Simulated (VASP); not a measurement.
# SrZn2Sb2 (P-3m1) in VASP: single point with r2SCAN

Aim: the single point of SrZn2Sb2 with r2SCAN.

Everything below comes from runs of VASP 6.6.1. Logs are shortened: lines on timing, memory, paths and dates and some standing lists are left out, and cuts for length are marked.

## 1. The cell of the first run

Symmetry: P-3m1, No. 164, trigonal system. Conventional cell: a = 4.500 Å, b = 4.500 Å, c = 7.716 Å, α = 90.00°, β = 90.00°, γ = 120.00°. Within 4.6 Å of Sr (site symmetry -3m) lie 6 Sb at 3.32 Å and 6 Zn at 3.85 Å and 6 Sr at 4.50 Å. Zn (site symmetry 3m) has 4 Sb at 2.71 to 2.80 Å and 3 Zn at 3.29 Å within 3.6 Å. Sb (site symmetry 3m) has 4 Zn at 2.71 to 2.80 Å and 3 Sr at 3.32 Å within 3.6 Å.

## 2. Single point, r2SCAN

Contents of POSCAR:

```
SrZn2Sb2
1.0
    4.5000000000      0.0000000000      0.0000000000
   -2.2500000000      3.8971143200      0.0000000000
    0.0000000000      0.0000000000      7.7160000000
Sr Zn Sb
1 2 2
Direct
    0.0000000000      0.0000000000      0.0000000000
    0.3333333329      0.6666666658      0.6311000000
    0.6666666671      0.3333333342      0.3689000000
    0.3333333329      0.6666666658      0.2688000000
    0.6666666671      0.3333333342      0.7312000000
```

Contents of INCAR.step1:

```
SYSTEM = SrZn2Sb2
PREC     = Accurate       ! precision mode
ENCUT    = 550            ! plane-wave cutoff, eV
ISMEAR   = 0              ! smearing method
SIGMA    = 0.01           ! smearing width, eV
LREAL    = .FALSE.        ! projectors in reciprocal space
LASPH    = .TRUE.         ! aspherical terms in the spheres
NELM     = 120            ! most SCF steps
NBANDS   = 30             ! bands
GGA      = PE             ! functional
ALGO     = Normal         ! electronic algorithm
EDIFF    = 1E-5           ! SCF threshold, eV
LWAVE    = .TRUE.         ! write WAVECAR
LCHARG   = .FALSE.        ! write CHGCAR
GGA_COMPAT= .FALSE.
```

Contents of INCAR.step2:

```
SYSTEM = SrZn2Sb2
PREC     = Accurate       ! precision mode
ENCUT    = 550            ! plane-wave cutoff, eV
EDIFF    = 1E-6           ! SCF threshold, eV
ISMEAR   = 0              ! smearing method
SIGMA    = 0.01           ! smearing width, eV
LREAL    = .FALSE.        ! projectors in reciprocal space
LASPH    = .TRUE.         ! aspherical terms in the spheres
NELM     = 120            ! most SCF steps
ALGO     = Normal         ! electronic algorithm
ISIF     = 2              ! what is computed and relaxed
LWAVE    = .FALSE.        ! write WAVECAR
LCHARG   = .FALSE.        ! write CHGCAR
METAGGA  = R2SCAN         ! meta-GGA
LMIXTAU  = .TRUE.       
NBANDS   = 30             ! bands
ISTART   = 1            
GGA_COMPAT= .FALSE.
```

Contents of KPOINTS:

```
regular mesh
0
G
  6 6 4
  0 0 0
```

Potentials or basis: VASP PAW PBE potentials, release 64 (Sr_sv, Zn, Sb).

Command:

```sh
cat potpaw_PBE.64/Sr_sv/POTCAR potpaw_PBE.64/Zn/POTCAR potpaw_PBE.64/Sb/POTCAR > POTCAR
cp INCAR.step1 INCAR
mpirun -np 1 vasp_std > vasp.out
cp INCAR.step2 INCAR
mpirun -np 1 vasp_std > vasp.out
```

OUTCAR:

```text
SYSTEM = SrZn2Sb2
   PREC = Accurate
   ENCUT = 550
   EDIFF = 1E-6
   ISMEAR = 0
   LREAL = .FALSE.
   LASPH = .TRUE.
   NELM = 120
   ISIF = 2
   METAGGA = R2SCAN
   ISTART = 1

 ion  position               nearest neighbor table
   1  0.000  0.000  0.000-   4 3.32   5 3.32   5 3.32   4 3.32   5 3.32   4 3.32   2 3.85   3 3.85
                             3 3.85   2 3.85   2 3.85   3 3.85
   2  0.333  0.667  0.631-   5 2.71   5 2.71   5 2.71   4 2.80   1 3.85   1 3.85   1 3.85
   3  0.667  0.333  0.369-   4 2.71   4 2.71   4 2.71   5 2.80   1 3.85   1 3.85   1 3.85
   4  0.333  0.667  0.269-   3 2.71   3 2.71   3 2.71   2 2.80   1 3.32   1 3.32   1 3.32
   5  0.667  0.333  0.731-   2 2.71   2 2.71   2 2.71   3 2.80   1 3.32   1 3.32   1 3.32

  LATTYP: Found a hexagonal cell.
 ALAT       =     4.5000000000
 C/A-ratio  =     1.7146666667

  Lattice vectors:

 A1 = (   4.5000000000,   0.0000000000,   0.0000000000)
 A2 = (  -2.2500000000,   3.8971143200,   0.0000000000)
 A3 = (   0.0000000000,   0.0000000000,   7.7160000000)

Analysis of symmetry for initial positions (statically):
=====================================================================
 Subroutine PRICEL returns:
 Original cell was already a primitive cell.

 Routine SETGRP: Setting up the symmetry group for a
 hexagonal supercell.

 Subroutine GETGRP returns: Found 12 space group operations
 (whereof 12 operations were pure point group operations)
 out of a pool of 24 trial point group operations.

The static configuration has the point symmetry D_3d.

Analysis of symmetry for dynamics (positions and initial velocities):
=====================================================================
 Subroutine PRICEL returns:
 Original cell was already a primitive cell.

 Routine SETGRP: Setting up the symmetry group for a
 hexagonal supercell.

 Subroutine GETGRP returns: Found 12 space group operations
 (whereof 12 operations were pure point group operations)
 out of a pool of 24 trial point group operations.

The dynamic configuration has the point symmetry D_3d.

 Subroutine INISYM returns: Found 12 space group operations
 (whereof 12 operations are pure point group operations),
 and found     1 'primitive' translations

----------------------------------------------------------------------------------------

                                     Primitive cell

  volume of cell :     135.3156

  direct lattice vectors                    reciprocal lattice vectors
     4.500000000  0.000000000  0.000000000     0.222222222  0.128300060  0.000000000
    -2.250000000  3.897114320  0.000000000     0.000000000  0.256600119  0.000000000
     0.000000000  0.000000000  7.716000000     0.000000000  0.000000000  0.129600829

  length of vectors
     4.500000000  4.500000003  7.716000000     0.256600120  0.256600119  0.129600829

  position of ions in fractional coordinates (direct lattice)
     0.000000000  0.000000000  0.000000000
     0.333333333  0.666666666  0.631100000
     0.666666667  0.333333334  0.368900000
     0.333333333  0.666666666  0.268800000
     0.666666667  0.333333334  0.731200000

  ion indices of the primitive-cell ions
   primitive index   ion index
                 1           1
                 2           2
                 3           3
                 4           4
                 5           5

----------------------------------------------------------------------------------------

 KPOINTS: regular mesh

Automatic generation of k-mesh.
 Grid dimensions read from file:
 generate k-points for:    6    6    4

 Generating k-lattice:

  Cartesian coordinates                     Fractional coordinates (reciprocal lattice)
     0.037037037  0.021383343  0.000000000     0.166666667  0.000000000  0.000000000
     0.000000000  0.042766687  0.000000000     0.000000000  0.166666667  0.000000000
     0.000000000  0.000000000  0.032400207     0.000000000  0.000000000  0.250000000

  Length of vectors
     0.042766687  0.042766687  0.032400207

  Shift w.r.t. Gamma in fractional coordinates (k-lattice)
     0.000000000  0.000000000  0.000000000

 Subroutine IBZKPT returns following result:
 ===========================================

 Found     24 irreducible k-points:

 Following reciprocal coordinates:
            Coordinates               Weight
  0.000000  0.000000  0.000000      1.000000
  0.166667 -0.000000  0.000000      6.000000
  0.333333 -0.000000  0.000000      6.000000
  0.500000 -0.000000  0.000000      3.000000
  0.166667  0.166667  0.000000      6.000000
  0.333333  0.166667  0.000000     12.000000
[... 16 lines left out ...]
  0.333333  0.166667  0.500000     12.000000
  0.333333  0.333333  0.500000      2.000000
   k-points           NKPTS =     24   k-points in BZ     NKDIM =     24   number of bands    NBANDS=     30
   number of dos      NEDOS =    301   number of ions     NIONS =      5
   total plane-waves  NPLWV =  77760
   dimension x,y,z NGX =    36 NGY =   36 NGZ =   60
   dimension x,y,z NGXF=    72 NGYF=   72 NGZF=  120
   ions per type =               1   2   2
   NGX,Y,Z   is equivalent  to a cutoff of  13.30, 13.30, 12.93 a.u.
   NGXF,Y,Z  is equivalent  to a cutoff of  26.60, 26.60, 25.85 a.u.
 SYSTEM =  SrZn2Sb2
   PREC   = accura    normal or accurate (medium, high low for compatibility)
   ISTART =      1    job   : 0-new  1-cont  2-samecut
   ICHARG =      0    charge: 1-file 2-atom 10-const
   ISPIN  =      1    spin polarized calculation?
   LNONCOLLINEAR =      F non collinear calculations
   LSORBIT =      F    spin-orbit coupling
   LASPH  =      T    aspherical Exc in radial PAW
   ENCUT  =  550.0 eV  40.42 Ry    6.36 a.u.   8.60  8.60 14.75*2*pi/ulx,y,z
   NELM   =    120;   NELMIN=  2; NELMDL=  0     # of ELM steps
   EDIFF  = 0.1E-05   stopping-criterion for ELM
   LREAL  =      F    real-space projection
   EDIFFG = 0.1E-04   stopping-criterion for IOM
   NSW    =      0    number of steps for IOM
   IBRION =     -1    ionic relax: 0-MD 1-quasi-New 2-CG
   NFREE  =      0    steps in history (QN), initial steepest desc. (CG)
   ISIF   =      2    stress and relaxation
   ISYM   =      2    0-nonsym 1-usesym 2-fastsym
   POTIM  = 0.5000    time-step for ionic-motion
   TEBEG  =    0.0;   TEEND  =   0.0 temperature during run
   PSTRESS=    0.0 pullay stress
   NELECT =      44.0000    total number of electrons
   NUPDOWN=      -1.0000    fix difference up-down
   EMIN   =  10.00;   EMAX   =-10.00  energy-range for DOS
   EFERMI =   0.00;   METHOD = LEGACY
   ISMEAR =     0;   SIGMA  =   0.01  broadening in eV -4-tet -1-fermi 0-gaus
   EFERMI_NEDOS =   21; number of points for ismear=-14 and -15
   IALGO  =     38    algorithm
   IMIX   =      4    mixing-type and parameters
     AMIX     =   0.40;   BMIX     =  1.00
     AMIX_MAG =   1.60;   BMIX_MAG =  1.00
  volume/ion in A,a.u.               =      27.06       182.63
  Fermi-wavevector in a.u.,A,eV,Ry     =   1.125753  2.127365 17.242932  1.267320
  Thomas-Fermi vector in A             =   2.262432
   LORBIT       =      0    0 simple, 1 ext, 2 COOP (PROOUT), +10 PAW based schemes
   METAGGA = R2SCAN    functional components
   LHFCALC =     F    Hartree Fock is set to
   AEXX    =    0.0000 exact exchange contribution
   IVDW    =     0    specifies the selected vdW correction
   LEPSILON=     F    determine dielectric tensor
   LRPA    =     F    only Hartree local field effects (RPA)
 non-spin polarized calculation
 Gauss-broadening in eV      SIGMA  =   0.01
  energy-cutoff  :      550.00
  volume of cell :      135.32
 maximum number of plane-waves:      4002
 NGX is ok and might be reduce to    36
   NGX = 17   NGY = 17   NGZ = 29

 number of electron      43.9999991 magnetization

 Free energy of the ion-electron system (eV)
  ---------------------------------------------------
  ext. energy  EPLUGINS =         0.00000000
  ---------------------------------------------------
  free energy    TOTEN  =       -87.28641949 eV

  energy without entropy =      -87.28633378  energy(sigma->0) =      -87.28637664

 E-fermi :   4.2991     XC(G=0):  -9.9237

 val. band max:        4.2988753277   @ k =   0.0000   0.0000   0.0000
 cond. band min:       4.3207728625   @ k =   0.0000   0.0000   0.2500
 fundamental gap:      0.0218975348
 Fermi energy:         4.2991215880

 k-point     1 :       0.0000    0.0000    0.0000
  band No.  band energies     occupation
      1     -32.9837      2.00000
      2     -14.4591      2.00000
      3     -14.3537      2.00000
      4     -14.3537      2.00000
      5      -6.9045      2.00000
      6      -5.7546      2.00000
[... 22 lines left out ...]
     29       7.6633      0.00000
     30       8.0760      0.00000

 k-point     2 :       0.1667   -0.0000    0.0000
  band No.  band energies     occupation
      1     -32.9823      2.00000
      2     -14.4495      2.00000
      3     -14.3850      2.00000
      4     -14.3602      2.00000
      5      -6.6884      2.00000
      6      -5.6709      2.00000
[... 22 lines left out ...]
     29       8.1854      0.00000
     30       8.6139      0.00000

 k-point     3 :       0.3333   -0.0000    0.0000
  band No.  band energies     occupation
      1     -32.9795      2.00000
      2     -14.4478      2.00000
      3     -14.4289      2.00000
      4     -14.3732      2.00000
      5      -6.1517      2.00000
      6      -5.5193      2.00000
[... 22 lines left out ...]
     29       9.1360      0.00000
     30       9.7792      0.00000

 k-point     4 :       0.5000   -0.0000    0.0000
  band No.  band energies     occupation
      1     -32.9782      2.00000
      2     -14.4771      2.00000
      3     -14.4199      2.00000
      4     -14.3797      2.00000
      5      -5.7442      2.00000
      6      -5.5188      2.00000
[... 22 lines left out ...]
     29       9.2656      0.00000
     30       9.4361      0.00000

 k-point     5 :       0.1667    0.1667    0.0000
  band No.  band energies     occupation
      1     -32.9802      2.00000
      2     -14.4353      2.00000
      3     -14.4252      2.00000
      4     -14.3759      2.00000
      5      -6.3087      2.00000
      6      -5.5488      2.00000
[... 22 lines left out ...]
     29       9.0169      0.00000
     30       9.6273      0.00000
[... 526 lines left out ...]
     29       9.4960      0.00000
     30      10.4633      0.00000

 k-point    22 :       0.1667    0.1667    0.5000
  band No.  band energies     occupation
      1     -32.9802      2.00000
      2     -14.4358      2.00000
      3     -14.4250      2.00000
      4     -14.3759      2.00000
      5      -6.1958      2.00000
      6      -5.6785      2.00000
[... 22 lines left out ...]
     29       8.5804      0.00000
     30       9.1187      0.00000

 k-point    23 :       0.3333    0.1667    0.5000
  band No.  band energies     occupation
      1     -32.9782      2.00000
      2     -14.4604      2.00000
      3     -14.4207      2.00000
      4     -14.3959      2.00000
      5      -5.8057      2.00000
      6      -5.4517      2.00000
[... 22 lines left out ...]
     29       9.3972      0.00000
     30       9.7267      0.00000

 k-point    24 :       0.3333    0.3333    0.5000
  band No.  band energies     occupation
      1     -32.9775      2.00000
      2     -14.4373      2.00000
      3     -14.4373      2.00000
      4     -14.4161      2.00000
      5      -5.5261      2.00000
      6      -5.5261      2.00000
[... 22 lines left out ...]
     29       9.8343      0.00000
     30       9.8639      0.00000

------------------------ aborting loop because EDIFF is reached ----------------------------------------

  FORCE on cell =-STRESS in cart. coord.  units (eV):
  Direction    XX          YY          ZZ          XY          YZ          ZX
  --------------------------------------------------------------------------------------
  -------------------------------------------------------------------------------------
  Total        0.3510241      0.3510241      0.1584154     -0.0000000     -0.0000000      0.0000000
  in kB        4.1562309      4.1562309      1.8756857     -0.0000000     -0.0000000      0.0000000
  external PRESSURE =       3.3960492 kB  Pullay stress =       0.0000000 kB

 VOLUME and BASIS-vectors are now :
 -----------------------------------------------------------------------------
  energy-cutoff  :      550.00
  volume of cell :      135.32
      direct lattice vectors                 reciprocal lattice vectors
     4.500000000  0.000000000  0.000000000     0.222222222  0.128300060  0.000000000
    -2.250000000  3.897114320  0.000000000     0.000000000  0.256600119  0.000000000
     0.000000000  0.000000000  7.716000000     0.000000000  0.000000000  0.129600829

 POSITION                                       TOTAL-FORCE (eV/Angst)
 -----------------------------------------------------------------------------------
      0.00000      0.00000      0.00000         0.000000     -0.000000     -0.000000
     -0.00000      2.59808      4.86957        -0.000000     -0.000000      0.026268
      2.25000      1.29904      2.84643         0.000000      0.000000     -0.026268
     -0.00000      2.59808      2.07406         0.000000     -0.000000      0.134065
      2.25000      1.29904      5.64194        -0.000000     -0.000000     -0.134065
 -----------------------------------------------------------------------------------
    total drift:                               -0.000000      0.000000     -0.000000

  FREE ENERGIE OF THE ION-ELECTRON SYSTEM (eV)
  ---------------------------------------------------
  free  energy   TOTEN  =       -87.2864194946 eV

  energy  without entropy=      -87.2863337766  energy(sigma->0) =      -87.28637664
```

It took 5.1 min on 1 thread of Intel Xeon 8481C, shared host; peak memory 0.36 GiB.

Results:

```yaml
Free_energy: -87.2864 eV
Pressure: 0.3 GPa
Largest_force: 0.134 eV/Å
Band_gap_on_the_k_mesh: zero (filled and empty bands touch)
```

Forces on the atoms (eV/Å):
```
Sr   0.000  0.000  0.000
Zn   0.000  0.000  0.026
Zn   0.000  0.000 -0.026
Sb   0.000  0.000  0.134
Sb   0.000  0.000 -0.134
```

Stress tensor (GPa, compression positive):
```
0.42 0.00 0.00
0.00 0.42 0.00
0.00 0.00 0.19
```

Levels at points of the mesh, in eV from the Fermi level:
```tsv
k point	band 18	band 19	band 20	band 21	band 22	band 23	band 24	band 25	band 26	band 27
(0.00, 0.00, 0.00)	-1.38	-1.38	-0.11	-0.01	0.00	0.00	1.48	1.96	2.60	2.60
(0.50, 0.00, 0.00)	-4.76	-2.91	-2.38	-2.22	-1.52	0.43	2.39	2.62	4.09	4.66
(0.00, 0.00, 0.50)	-2.24	-0.93	-0.93	-0.74	-0.74	0.06	1.74	2.59	2.59	3.63
(0.50, 0.00, 0.50)	-5.26	-2.70	-2.57	-1.22	-1.21	0.98	1.12	1.91	2.10	3.64
```

Caveat: semilocal functionals underestimate gaps, and a narrow one can read as zero; the PAW data sets were made with another functional, which shifts forces and pressure a little; spin-orbit coupling is left out, which moves the levels of the heavy elements.

The gap in the log of VASP goes by the Fermi energy; the results here count the filled bands.